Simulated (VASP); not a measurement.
Input of a VASP 6.6.1 run:

The input INCAR:

```
SYSTEM = NaVS2
  PREC = Accurate
  ENCUT = 520
  EDIFF = 1E-7
  ISMEAR = 0
  SIGMA = 0.05
  LREAL = .False.
  LASPH = .True.
  NELM = 150
  ALGO = Fast
  ISIF = 2
  LWAVE = .False.
  LCHARG = .False.
  ISPIN = 2
  MAGMOM = 0.01 1.77 -0.03 -0.04
  LORBIT = 11
  LMAXMIX = 4
  LDAU = .True.
  LDAUTYPE = 2
  LDAUL = -1 2 -1
  LDAUU = 0 2 0
  LDAUJ = 0 0 0
  LDAUPRINT = 1
  GGA = PS
  NBANDS = 28
```

File KPOINTS:

```
regular mesh
0
Gamma
  7 7 7
  0 0 0
```

POSCAR

```
NaVS2
1.0
    1.6729999900      0.9659070000      7.0066708800
   -1.6729999900      0.9659070000      7.0066708800
    0.0000000000     -1.9318139900      7.0066708800
Na V S
1 1 2
Direct
    0.8300000000      0.8300000000      0.8300000000
    0.0000000000      0.0000000000      0.0000000000
    0.6100000000      0.6100000000      0.6100000000
    0.4000000000      0.4000000000      0.4000000000
```

Potentials or basis: VASP PAW PBE potentials, release 64 (Na_pv, V_sv, S).

Run with:

```sh
$ cat potpaw_PBE.64/Na_pv/POTCAR potpaw_PBE.64/V_sv/POTCAR potpaw_PBE.64/S/POTCAR > POTCAR
$ mpirun -np 1 vasp_std > vasp.out
```

**Question.** Predict the pressure.

**Answer.** 11.8 GPa.

**Question.** What does it give for the net moment?

**Answer.** 2.00 μB per cell.

**Question.** Estimate the site moments.

**Answer.** Na +0.01; V +1.78; S -0.03, -0.01 μB.

Forces in eV/Å, atoms in the order of the input:
```
Na   0.000  0.000  0.156
V    0.000  0.000  1.515
S    0.000  0.000 -2.803
S    0.000  0.000  1.132
```

Caveat: the PAW data sets were made with another functional, which shifts forces and pressure a little. The state reached can hang on the start; a lower one may exist.

The PBEsol+U single point behind this (4 atoms in its input) needed 24 min of wall time on one MPI rank of Intel Xeon Platinum 8559C (Emerald Rapids). The host was shared, so the time is rough.
